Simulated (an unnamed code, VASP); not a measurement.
**MnF2: VASP beside the unnamed code**

Aim: how closely do two programs agree when they are given the same cell, functional and k mesh?

Program: the unnamed code. Level of theory: plane waves, with VASP 6.6.1 beside it; single point at PBE and single point at PBE, DFT+U. Results are calculated unless marked as measured.

**1. Starting point**

It takes space group P4_2/mnm (No. 136, tetragonal). Conventional cell: a = 4.874 Å, b = 4.874 Å, c = 3.311 Å, α = 90.00°, β = 90.00°, γ = 90.00°. Nearest to Mn lie 6 F at 2.10 to 2.13 Å. Nearest to F lie 3 Mn at 2.10 to 2.13 Å. Farther neighbours and most contacts between anions are not listed.

As a file:

```xyz
6
Lattice="4.8738 0.0000 0.0000 0.0000 4.8738 0.0000 0.0000 0.0000 3.3107" Properties=species:S:1:pos:R:3 pbc="T T T"
Mn    2.4369    2.4369    1.6554
Mn    0.0000    0.0000    0.0000
F     3.9249    0.9489    1.6554
F     3.3858    3.3858    0.0000
F     0.9489    3.9249    1.6554
F     1.4880    1.4880    0.0000
```

**2. VASP: single point, PBE**

A single point gives forces, pressure and levels at one fixed geometry, so differences don't come from the geometry; what else differs is listed under the comparison.

Lines of VASP's logs that name or quote its potential files are left out.

Input file INCAR:

```
SYSTEM = MnF2
PREC = Accurate
ENCUT = 480
EDIFF = 1E-06
NELM = 150
ISMEAR = 0
SIGMA = 0.05
LREAL = .FALSE.
ALGO = Normal
GGA = PE
NBANDS = 30
ISPIN = 2
MAGMOM = 4 -4 0 0 0 0
LMAXMIX = 4
LORBIT = 11
LWAVE = .FALSE.
LCHARG = .FALSE.
KPAR = 2
AMIX = 0.2
BMIX = 1E-04
AMIX_MAG = 0.8
BMIX_MAG = 1E-04
NEDOS = 1200
LASPH = .TRUE.
```

Input file POSCAR:

```
MnF2
1.0
    4.8738000000      0.0000000000      0.0000000000
    0.0000000000      4.8738000000      0.0000000000
    0.0000000000      0.0000000000      3.3107000000
Mn F
2 4
Direct
    0.5000000000      0.5000000000      0.5000000000
    0.0000000000      0.0000000000      0.0000000000
    0.8053000000      0.1947000000      0.5000000000
    0.6947000000      0.6947000000      0.0000000000
    0.1947000000      0.8053000000      0.5000000000
    0.3053000000      0.3053000000      0.0000000000
```

Input file KPOINTS:

```
Automatic mesh
0
Gamma
4 4 5
0 0 0
```

Potentials, in the order of the species: Mn and F (PBE family, release 64).

The run is started by

```
mpirun -np 2 vasp_std
```

Numbers of over 12 decimals in the logs are rounded to 6 here.

The program printed:

```text
[banner, memory and clock lines left out]
running    2 mpi-ranks, on    1 nodes
 distrk:  each k-point on    1 cores,    2 groups
 distr:  one band on    1 cores,    1 groups

 POSCAR found type information on POSCAR MnF
 POSCAR found :  2 types and       6 ions
 LDA part: xc-table for (Slater+PW92), standard interpolation
 POSCAR, INCAR and KPOINTS ok, starting setup
 FFT: planning ... GRIDC
 FFT: planning ... GRID_SOFT
 FFT: planning ... GRID
 WAVECAR not read
 entering main loop
       N       E                     dE             d eps       ncg     rms          rms(c)
DAV:   1     0.538088953394E+03    0.53809E+03   -0.18879E+04  2160   0.144E+03
DAV:   2     0.474027054488E+02   -0.49069E+03   -0.45928E+03  2196   0.410E+02
DAV:   3    -0.387392599966E+02   -0.86142E+02   -0.82484E+02  2996   0.198E+02
DAV:   4    -0.423707224993E+02   -0.36315E+01   -0.36134E+01  2782   0.440E+01
DAV:   5    -0.424627375279E+02   -0.92015E-01   -0.91948E-01  2658   0.658E+00    0.229E+01
DAV:   6    -0.399334099995E+02    0.25293E+01   -0.83880E+00  3378   0.288E+01    0.190E+01
DAV:   7    -0.394841903424E+02    0.44922E+00   -0.26750E+00  3392   0.166E+01    0.158E+01
DAV:   8    -0.394284250808E+02    0.55765E-01   -0.97206E-02  2902   0.378E+00    0.862E+00
DAV:   9    -0.394113236509E+02    0.17101E-01   -0.16679E-01  3520   0.523E+00    0.206E+00
DAV:  10    -0.394119738501E+02   -0.65020E-03   -0.27802E-02  3150   0.248E+00    0.421E-01
DAV:  11    -0.394120141308E+02   -0.40281E-04   -0.26626E-03  2990   0.352E-01    0.244E-01
DAV:  12    -0.394122698015E+02   -0.25567E-03   -0.11303E-03  3324   0.374E-01    0.938E-02
DAV:  13    -0.394122837672E+02   -0.13966E-04   -0.19839E-05  2946   0.532E-02    0.595E-02
DAV:  14    -0.394122766979E+02    0.70694E-05   -0.45195E-05  2842   0.499E-02    0.166E-02
DAV:  15    -0.394122782729E+02   -0.15751E-05   -0.83668E-06  2204   0.202E-02    0.580E-03
DAV:  16    -0.394122784278E+02   -0.15491E-06   -0.35100E-07  1464   0.578E-03
   1 F= -.39412278E+02 E0= -.39412278E+02  d E =-.207601E-12  mag=     0.0000
```

Hardware: 2 MPI ranks of Intel Xeon Platinum 8488C (Sapphire Rapids), shared host.

OUTCAR, selected parts (step 2):

```text
ion  position               nearest neighbor table
   1  0.500  0.500  0.500-   3 2.10   5 2.10   4 2.13   6 2.13   4 2.13   6 2.13
   2  0.000  0.000  0.000-   4 2.10   6 2.10   5 2.13   3 2.13   3 2.13   5 2.13
   3  0.805  0.195  0.500-   1 2.10   2 2.13   2 2.13
   4  0.695  0.695  0.000-   2 2.10   1 2.13   1 2.13
   5  0.195  0.805  0.500-   1 2.10   2 2.13   2 2.13
   6  0.305  0.305  0.000-   2 2.10   1 2.13   1 2.13

  LATTYP: Found a simple tetragonal cell.
 ALAT       =     4.8738000000
 C/A-ratio  =     0.6792851574

 Subroutine GETGRP returns: Found 16 space group operations
 (whereof  8 operations were pure point group operations)

The static configuration has the point symmetry D_2h.
 The point group associated with its full space group is D_4h.

 Found     18 irreducible k-points:

   k-points           NKPTS =     18   k-points in BZ     NKDIM =     18   number of bands    NBANDS=     30

   dimension x,y,z NGX =    36 NGY =   36 NGZ =   24
   dimension x,y,z NGXF=    72 NGYF=   72 NGZF=   48

   ENCUT  =  480.0 eV  35.28 Ry    5.94 a.u.   8.71  8.71  5.91*2*pi/ulx,y,z

   NELECT =      42.0000    total number of electrons

 k-points in reciprocal lattice and weights: Automatic mesh
   0.00000000  0.00000000  0.00000000       0.013
   0.25000000  0.00000000  0.00000000       0.050
   0.50000000  0.00000000  0.00000000       0.025
   0.25000000  0.25000000  0.00000000       0.050
   0.50000000  0.25000000  0.00000000       0.050
   0.50000000  0.50000000  0.00000000       0.013
   0.00000000  0.00000000  0.20000000       0.025
   0.25000000  0.00000000  0.20000000       0.100
   0.50000000  0.00000000  0.20000000       0.050
[...]
0.50000000  0.25000000  0.40000000       0.100
   0.50000000  0.50000000  0.40000000       0.025

 average (electrostatic) potential at core
       1 -47.1032       2 -47.1032       3 -78.1152       4 -78.1152       5 -78.1152
       6 -78.1152

 E-fermi :   2.0273

 spin component 1
 k-point     1 :       0.0000    0.0000    0.0000
  band No.  band energies     occupation
    ...
     17       0.0964      1.00000
     18       0.3163      1.00000
     19       0.4873      1.00000
     20       1.3734      1.00000
     21       1.7270      1.00000
     22       4.0187      0.00000
     23       4.3537      0.00000
     24       4.8198      0.00000
     25       4.8226      0.00000
     26       5.7739      0.00000
    ...

 k-point     2 :       0.2500    0.0000    0.0000
  band No.  band energies     occupation
    ...
     17       0.1220      1.00000
     18       0.3402      1.00000
     19       0.5019      1.00000
     20       1.5287      1.00000
     21       1.7582      1.00000
     22       4.3125      0.00000
     23       4.7568      0.00000
     24       4.7910      0.00000
     25       4.8091      0.00000
     26       5.7080      0.00000
    ...

 k-point     3 :       0.5000    0.0000    0.0000
  band No.  band energies     occupation
    ...
     17       0.1452      1.00000
     18       0.3631      1.00000
     19       0.5143      1.00000
     20       1.6794      1.00000
     21       1.7896      1.00000
     22       4.3430      0.00000
     23       4.7617      0.00000
     24       4.7834      0.00000
     25       5.5993      0.00000
     26       5.7689      0.00000
    ...

 k-point     4 :       0.2500    0.2500    0.0000
  band No.  band energies     occupation
    ...
     17       0.1336      1.00000
     18       0.3209      1.00000
     19       0.5331      1.00000
     20       1.3739      1.00000
     21       1.7891      1.00000
     22       4.3452      0.00000
     23       4.7624      0.00000
     24       4.7927      0.00000
     25       5.0806      0.00000
     26       5.7985      0.00000
    ...

 k-point     5 :       0.5000    0.2500    0.0000
  band No.  band energies     occupation
    ...
     17       0.1229      1.00000
     18       0.3445      1.00000
     19       0.5413      1.00000
     20       1.4521      1.00000
     21       1.7588      1.00000
     22       4.3762      0.00000
     23       4.7894      0.00000
     24       4.7945      0.00000
     25       5.2276      0.00000
     26       5.7847      0.00000
    ...

 k-point     6 :       0.5000    0.5000    0.0000
  band No.  band energies     occupation
    ...
     17       0.0956      1.00000
     18       0.3256      1.00000
     19       0.5642      1.00000
     20       1.2269      1.00000
     21       1.7290      1.00000
     22       4.4062      0.00000
     23       4.8039      0.00000
     24       4.8162      0.00000
     25       5.0459      0.00000
     26       5.8007      0.00000
    ...

  Total        0.7964975      0.7964975      0.8445040     -0.0000000      0.0000000      0.0000000
  in kB       16.2270566     16.2270566     17.2050938     -0.0000000      0.0000000      0.0000000
  external PRESSURE =      16.5530690 kB  Pullay stress =       0.0000000 kB

  energy-cutoff  :      480.00
  volume of cell :       78.64
      direct lattice vectors                 reciprocal lattice vectors
     4.873800000  0.000000000  0.000000000     0.205178711  0.000000000  0.000000000
     0.000000000  4.873800000  0.000000000     0.000000000  0.205178711  0.000000000
     0.000000000  0.000000000  3.310700000     0.000000000  0.000000000  0.302050926

 POSITION                                       TOTAL-FORCE (eV/Angst)
 -----------------------------------------------------------------------------------
      2.43690      2.43690      1.65535         0.000000      0.000000      0.000000
      0.00000      0.00000      0.00000         0.000000      0.000000      0.000000
      3.92487      0.94893      1.65535        -0.073834      0.073834     -0.000000
      3.38583      3.38583      0.00000         0.073834      0.073834     -0.000000
      0.94893      3.92487      1.65535         0.073834     -0.073834      0.000000
      1.48797      1.48797      0.00000        -0.073834     -0.073834      0.000000
 -----------------------------------------------------------------------------------
    total drift:                                0.000000      0.000000     -0.000000

  FREE ENERGIE OF THE ION-ELECTRON SYSTEM (eV)
  ---------------------------------------------------
  free  energy   TOTEN  =       -39.4122784278 eV

  energy  without entropy=      -39.4122784278  energy(sigma->0) =      -39.41227843

 total charge
# of ion       s       p       d       tot
------------------------------------------
    1        0.166   0.196   4.942   5.304
    2        0.166   0.196   4.942   5.304
    3        1.741   4.365   0.000   6.106
    4        1.741   4.365   0.000   6.106
    5        1.741   4.365   0.000   6.106
    6        1.741   4.365   0.000   6.106
--------------------------------------------------
tot          7.297  17.851   9.885  35.033

 magnetization (x)
# of ion       s       p       d       tot
------------------------------------------
    1        0.018   0.016   4.491   4.524
    2       -0.018  -0.016  -4.491  -4.524
    3       -0.002  -0.025   0.000  -0.028
    4        0.002   0.025   0.000   0.028
    5       -0.002  -0.025   0.000  -0.028
    6        0.002   0.025   0.000   0.028
--------------------------------------------------
tot          0.000  -0.000   0.000   0.000

[... 2 further parts left out ...]
```

The magnetic state follows from one typed start and may not be the lowest. The data set Mn keeps the semicore shell frozen, which is cheaper and a little less accurate.

**3. The unnamed code: single point, PBE**

The unnamed code runs on its default PAW (the set named soft_2) files.

The same cell, functional, mesh and smearing now go to the unnamed code, which takes its cutoff from its data sets.

Input file input.yaml:

```yaml
crystal:
  lattice:
    - [4.8738, 0.0, 0.0]
    - [0.0, 4.8738, 0.0]
    - [0.0, 0.0, 3.3107]
  atoms:
    - { symbol: Mn, position: [0.5, 0.5, 0.5], spin: 4.0 }
    - { symbol: Mn, position: [0.0, 0.0, 0.0], spin: -4.0 }
    - { symbol: F, position: [0.8053, 0.1947, 0.5] }
    - { symbol: F, position: [0.6947, 0.6947, 0.0] }
    - { symbol: F, position: [0.1947, 0.8053, 0.5] }
    - { symbol: F, position: [0.3053, 0.3053, 0.0] }
hamiltonian:
  xc: pbe
  pseudopotentials: { kind: paw }
magnetization:
  spin_polarized: true
kpoints:
  mp_grid: { grid: [4, 4, 5] }
scf:
  occupations: { method: gaussian, width: 0.05 }
  n_extra_bands: 11
output:
  forces: true
  stress: true
  eigenvalues: true
```

The run is started by

```
dft run input.yaml --threads 4 --pin off --max-ram 9216MiB --backend cpu --events-out ev --progress --plain --runs-dir out
```

The program printed:

```text
scf.n_extra_bands = 11 over 29 filled bands (N_el = 58.0): the run solves 40 bands
Engine: dft, aarch64-unknown-linux-gnu
Pseudopotentials: kind: paw
Pseudopotential: Mn, paw, valence charge 15, recommended cutoff 420 eV (normal), Mn.paw
Pseudopotential: F, paw, valence charge 7, recommended cutoff 420 eV (normal), F.paw
Functional definition: PBE
  parameter kappa = 0.804
  parameter beta = 0.066725
  exchange = pbe_x(kappa = kappa, mu = beta*pi^2/3)
  correlation = pbe_c(beta = beta)
Crystal: 6 atoms, lattice volume = 78.642 Å³
Basis set: ecut = 420 eV, 1519 PW (Γ), exchange–correlation on 72×72×48 points (8 copies of the dense FFT grid, shifted against one another)
Bands: 40, of which v1, the nominal top of the filled ones, is band 29 counted from 1 (28 counted from 0)
Symmetry: 8 space group operations
Space group: Cmmm (ITA 65), of the structure as read, at distance tolerance 4.3e-5 Å
Magnetic group: BNS 136.498 (UNI 1158), of the structure as read, at distance tolerance 4.3e-5 Å
k-points: 21 of 80
Non-local potential: Mn, projectors of the file, l = 0: 3, l = 1: 2, l = 2: 3, l = 3: 1
Non-local potential: F, projectors of the file, l = 0: 2, l = 1: 2, l = 2: 1
PAW form: soft (Blöchl's): semilocal exchange-correlation on the pseudo side does not see the compensation charge
PAW one-centre angular grid: Mn, 590 points (default); XC on 64 Gauss nodes
PAW one-centre angular grid: F, 110 points (default); XC on 64 Gauss nodes
Initial density: superposition of atomic densities (chi_scale 0.1, normalization cell, long waves kept (reshape's long-wave potential 0.01 eV rms))
Starting moments: Σ|m| = 8 μB on 2 of 6 sites
Starting magnetic order: altermagnet, d-wave, planar spin-momentum locking; spin-degenerate planes through Γ normal to [0 1 0], [1 0 0] of the run's lattice
Initial wavefunctions: pseudopotential atomic-orbital guess
Functional: x = pbe(κ = 0.804, μ = 0.219515), c = pbe(β = 0.066725)
SCF iter   1: F=—  HF=-11044.827886 eV  |F-HF|=—  |Δ(HF+E_count)|=         —  Δρ=1.78e-1 (↑1.78e-1 ↓1.78e-1)  dr2=8.89e1  dr2_m=5.25e-1  M=-0.000 μB ∫|m|=7.604 μB  β_m=0.30  ethr=3.10e-3  ⟨swp⟩=5.3  Hψ=6171  notcnv=0  defer=7
Mixer restart at iter 1: flushing history
preconditioner: auto → Kerker (q_TF=auto, 2.593 Å⁻¹)  [metal: Δε(μ)=0.031 eV  Ē_g=11.813 eV  σ=0.050 eV  W_gap=0.33  n_scr=22 (ndim 8)  ℏωp=27.1 eV  f_vac=0.063  D(μ)=2.94/eV (n_scr^D=22)]
spin=Collinear: Kerker preconditioning applied to the charge; magnetization (m = ρ↑ − ρ↓) channel mixes plain (no charge-response kernel on spin).
SCF iter   2: F=—  HF=-11036.698881 eV  |F-HF|=—  |Δ(HF+E_count)|=    8.13e0  Δρ=7.12e-2 (↑7.12e-2 ↓7.12e-2)  dr2=7.90e0  dr2_m=2.23e0  M=0.000 μB ∫|m|=9.295 μB  β_m=0.35  ethr=3.10e-3  ⟨swp⟩=4.0  Hψ=3977  notcnv=0  defer=228
preconditioner: auto → Resta (q_TF=auto, 2.593 Å⁻¹)  ε∞=5.2  [insulator: Δε(μ)=1.801 eV  Ē_g=13.245 eV  σ=0.050 eV  W_gap=1.00  n_scr=22 (ndim 8)  ℏωp=27.1 eV  f_vac=0.057  D(μ)=0.00/eV (n_scr^D=0)  ε∞_Penn≈5.2]
spin=Collinear: Resta preconditioning applied to the charge; magnetization (m = ρ↑ − ρ↓) channel mixes plain (no charge-response kernel on spin).
SCF iter   3: F=—  HF=-11034.920524 eV  |F-HF|=—  |Δ(HF+E_count)|=    1.78e0  Δρ=3.87e-2 (↑3.87e-2 ↓3.87e-2)  dr2=2.24e0  dr2_m=7.24e-1  M=0.000 μB ∫|m|=9.457 μB  β_m=0.55  ethr=3.10e-3  ⟨swp⟩=3.0  Hψ=2602  notcnv=0  defer=204
SCF iter   4: F=—  HF=-11034.007192 eV  |F-HF|=—  |Δ(HF+E_count)|=   9.13e-1  Δρ=9.11e-3 (↑9.11e-3 ↓9.11e-3)  dr2=1.59e-1  dr2_m=3.40e-3  M=0.000 μB ∫|m|=9.565 μB  β_m=0.77  ethr=3.10e-3  ⟨swp⟩=3.0  Hψ=2830  notcnv=0  defer=190
SCF iter   5: F=—  HF=-11034.064912 eV  |F-HF|=—  |Δ(HF+E_count)|=   5.77e-2  Δρ=2.99e-3 (↑2.99e-3 ↓2.99e-3)  dr2=2.06e-2  dr2_m=4.72e-4  M=0.000 μB ∫|m|=9.586 μB  β_m=0.89  ethr=2.74e-4  ⟨swp⟩=3.2  Hψ=3258  notcnv=0  defer=190
SCF iter   6: F=—  HF=-11034.070840 eV  |F-HF|=—  |Δ(HF+E_count)|=   5.93e-3  Δρ=1.09e-3 (↑1.09e-3 ↓1.09e-3)  dr2=1.47e-3  dr2_m=5.48e-4  M=0.000 μB ∫|m|=9.588 μB  β_m=0.94  ethr=3.56e-5  ⟨swp⟩=2.2  Hψ=2694  notcnv=0  defer=190
SCF iter   7: F=—  HF=-11034.071916 eV  |F-HF|=—  |Δ(HF+E_count)|=   1.08e-3  Δρ=4.01e-4 (↑3.96e-4 ↓4.01e-4)  dr2=2.54e-4  dr2_m=2.80e-6  M=0.000 μB ∫|m|=9.585 μB  β_m=0.83  ethr=2.53e-6  ⟨swp⟩=2.0  Hψ=2830  notcnv=0  defer=190
SCF iter   8: F=—  HF=-11034.071913 eV  |F-HF|=—  |Δ(HF+E_count)|=   2.44e-6  Δρ=6.63e-5 (↑6.62e-5 ↓6.63e-5)  dr2=1.12e-5  dr2_m=8.03e-7  M=0.000 μB ∫|m|=9.586 μB  β_m=0.91  ethr=4.38e-7  ⟨swp⟩=2.0  Hψ=2814  notcnv=0  defer=190
SCF iter   9: F=—  HF=-11034.071911 eV  |F-HF|=—  |Δ(HF+E_count)|=   2.34e-6  Δρ=1.34e-5 (↑1.31e-5 ↓1.34e-5)  dr2=5.43e-7  dr2_m=1.40e-8  M=0.000 μB ∫|m|=9.586 μB  β_m=0.96  ethr=1.94e-8  ⟨swp⟩=2.0  Hψ=2417  notcnv=0  defer=190
SCF iter  10: F=—  HF=-11034.071912 eV  |F-HF|=—  |Δ(HF+E_count)|=   1.34e-6  Δρ=5.19e-6 (↑4.18e-6 ↓5.19e-6)  dr2=4.72e-8  dr2_m=3.08e-9  M=0.000 μB ∫|m|=9.586 μB  β_m=0.97  ethr=9.36e-10  ⟨swp⟩=2.0  Hψ=2488  notcnv=0  defer=190
SCF iter  11: F=-11034.071912 eV  HF=-11034.071912 eV  |F-HF|=3.19e-8  |Δ(HF+E_count)|=   5.31e-8  Δρ=4.96e-6 (↑4.96e-6 ↓4.02e-6)  dr2=3.49e-8  dr2_m=2.56e-9  M=0.000 μB ∫|m|=9.586 μB  ethr=8.13e-11  ⟨swp⟩=8.1  Hψ=7676  notcnv=0
SCF 1 converged in 11 iterations: F = -11034.071912 eV  dr2 = 3.49e-8
  greatest PAW one-centre occupation: 1.005 electrons in one spin orbital (limit 2), on the Mn atom at site 1 (counted from 0), in its partial waves of l = 1
SCF converged after 11 iterations
Magnetization: 0.0000 μB (29.0000 up, 29.0000 down)
Absolute magnetization: 9.5885 μB (∫|ρ↑−ρ↓|, with the PAW one-centre terms)
Spin contamination: 4.9198 ħ² per cell (⟨S²⟩ above its minimum at these occupations)
Per-site moments (μB) at R_I (Å): [(4.146667, 0.868027), (-4.146656, 0.868027), (-0.031094, 0.868027), (0.031097, 0.868027), (-0.031094, 0.868027), (0.031097, 0.868027)]
Free energy (F): -11034.071912 eV
Harris-Foulkes:  -11034.071912 eV  (|F-HF|=3.19e-8)
Internal energy: -11034.071912 eV  (E = F + TS)
E sigma→0 (E₀):  -11034.071912 eV
Fermi energy:    7.834181 eV
--- Per-component energies (eV) ---
  E_band       = -815.496226
  E_kinetic    = 1422.743653
  E_local      = -7233.154336  (includes V_loc(G=0)·N_el)
  E_nonlocal   = 807.976932
  E_hartree    = 2883.758476
  E_xc         = -538.456906
  E_vxc        = -689.057365  (∫ρ·V_xc dr)
  E_paw        = -3421.940328  (= ΣΔE_a)
  E_vpaw       = -891.529698  (= ΣTr[D̂ρ^β])
  E_aug_tail   = 0.008165  (compensation charges beyond the density's cutoff)
  E_ewald      = -4955.007567
  E_smearing   = -0.000000  (= −TS)
  E_closure    = 0.000000  (closes the sum)
  Σ components = -11034.071912   (vs F -11034.071912, Δ=0.00e0)
--- Forces (eV/Å), atoms counted from 1 ---
  atom   1  Mn     0.00000000     0.00000000     0.00000000
  atom   2  Mn    -0.00000000    -0.00000000     0.00000000
  atom   3  F     -0.07370007     0.07370007     0.00000000
  atom   4  F      0.07369971     0.07369971     0.00000000
  atom   5  F      0.07370007    -0.07370007     0.00000000
  atom   6  F     -0.07369971    -0.07369971     0.00000000
  max |Σ_I F_I| component: 2.78e-17 eV/Å
--- Stress (GPa, compression-positive) ---
        2.615124       0.000086       0.000000
        0.000086       2.615124       0.000000
        0.000000       0.000000       2.721760
  P = ⅓ Tr σ = 2.6507 GPa (26.507 kbar)
--- Band table (eV; the first three rows and the last of 42) ---
  k-point 0 ↑: bands = [... 25 lower, 5.2841, 5.4569, 6.3370, 6.6886, 8.9167, 9.3109, 9.7835, 9.7855, ... 7 higher]
  k-point 1 ↑: bands = [... 25 lower, 5.3896, 5.3942, 6.3740, 6.4444, 9.4517, 9.7010, 9.7246, 9.9002, ... 7 higher]
  k-point 2 ↑: bands = [... 25 lower, 5.3081, 5.5452, 6.2265, 6.4506, 9.5610, 9.6338, 9.6587, 10.4031, ... 7 higher]
  k-point 20 ↓: bands = [... 25 lower, 5.2737, 5.4511, 6.2164, 6.5806, 9.5384, 9.6105, 9.7287, 10.3324, ... 7 higher]
```

It took 3.1 s on 4 threads of Arm Neoverse V1, shared host; peak memory 0.51 GiB.

In the SCF lines HF is the Harris–Foulkes energy and dr2 the Hartree energy of the density residual, in eV; the loop may stop once dr2 is under the threshold and the program's other checks hold. Hψ counts applications of the Hamiltonian.

The run ends at a pressure of 2.65 GPa, with forces up to 0.10 eV/Å.

**4. Side by side**

Known differences besides the PAW data sets themselves: the data sets hold 58 valence electrons in the unnamed code (default PAW (the set named soft_2) files) and 42 in VASP; the cutoff is 420 eV in the unnamed code and 480 eV in VASP; site moments are counted in spheres of each program's own size. Total energies have different zeros and are not compared.

Both answers:

```tsv
quantity	unnamed code	VASP	difference
pressure (GPa)	2.65	1.66	+1.00
gap on the k mesh (eV)	2.166	2.229	-0.063
moment on Mn1 (μB)	4.15	4.52	-0.38
moment on Mn2 (μB)	-4.15	-4.52	+0.38
```

Forces (eV/Å; atoms numbered as in POSCAR):

```tsv
atom	unnamed code x, y, z	VASP x, y, z
Mn1	0.000, 0.000, 0.000	0.000, 0.000, 0.000
Mn2	0.000, 0.000, 0.000	0.000, 0.000, 0.000
F3	-0.074, 0.074, 0.000	-0.074, 0.074, 0.000
F4	0.074, 0.074, 0.000	0.074, 0.074, 0.000
F5	0.074, -0.074, 0.000	0.074, -0.074, 0.000
F6	-0.074, -0.074, 0.000	-0.074, -0.074, 0.000
```

The forces differ by 0.1 meV/Å r.m.s., which is 0.2 % of the r.m.s. force of 0.05 eV/Å (both taken over all components). The unnamed code's pressure holds a Pulay correction of 0.63 GPa; VASP's holds none.

(Part 1 of 2 ends here.)

[Lines on the potential files, build, host, timing and source positions are cut from VASP's logs without a mark.]

[Logs are printed without paths, hosts, clocks, repeated set-up lines and the standing remarks that a program may print on its own settings, such as how far it seeks lower states.]

[Hosts, paths, dates, database ids (printed as entryN), source tags and the programs' standing remarks are cut or masked in the printed files.]
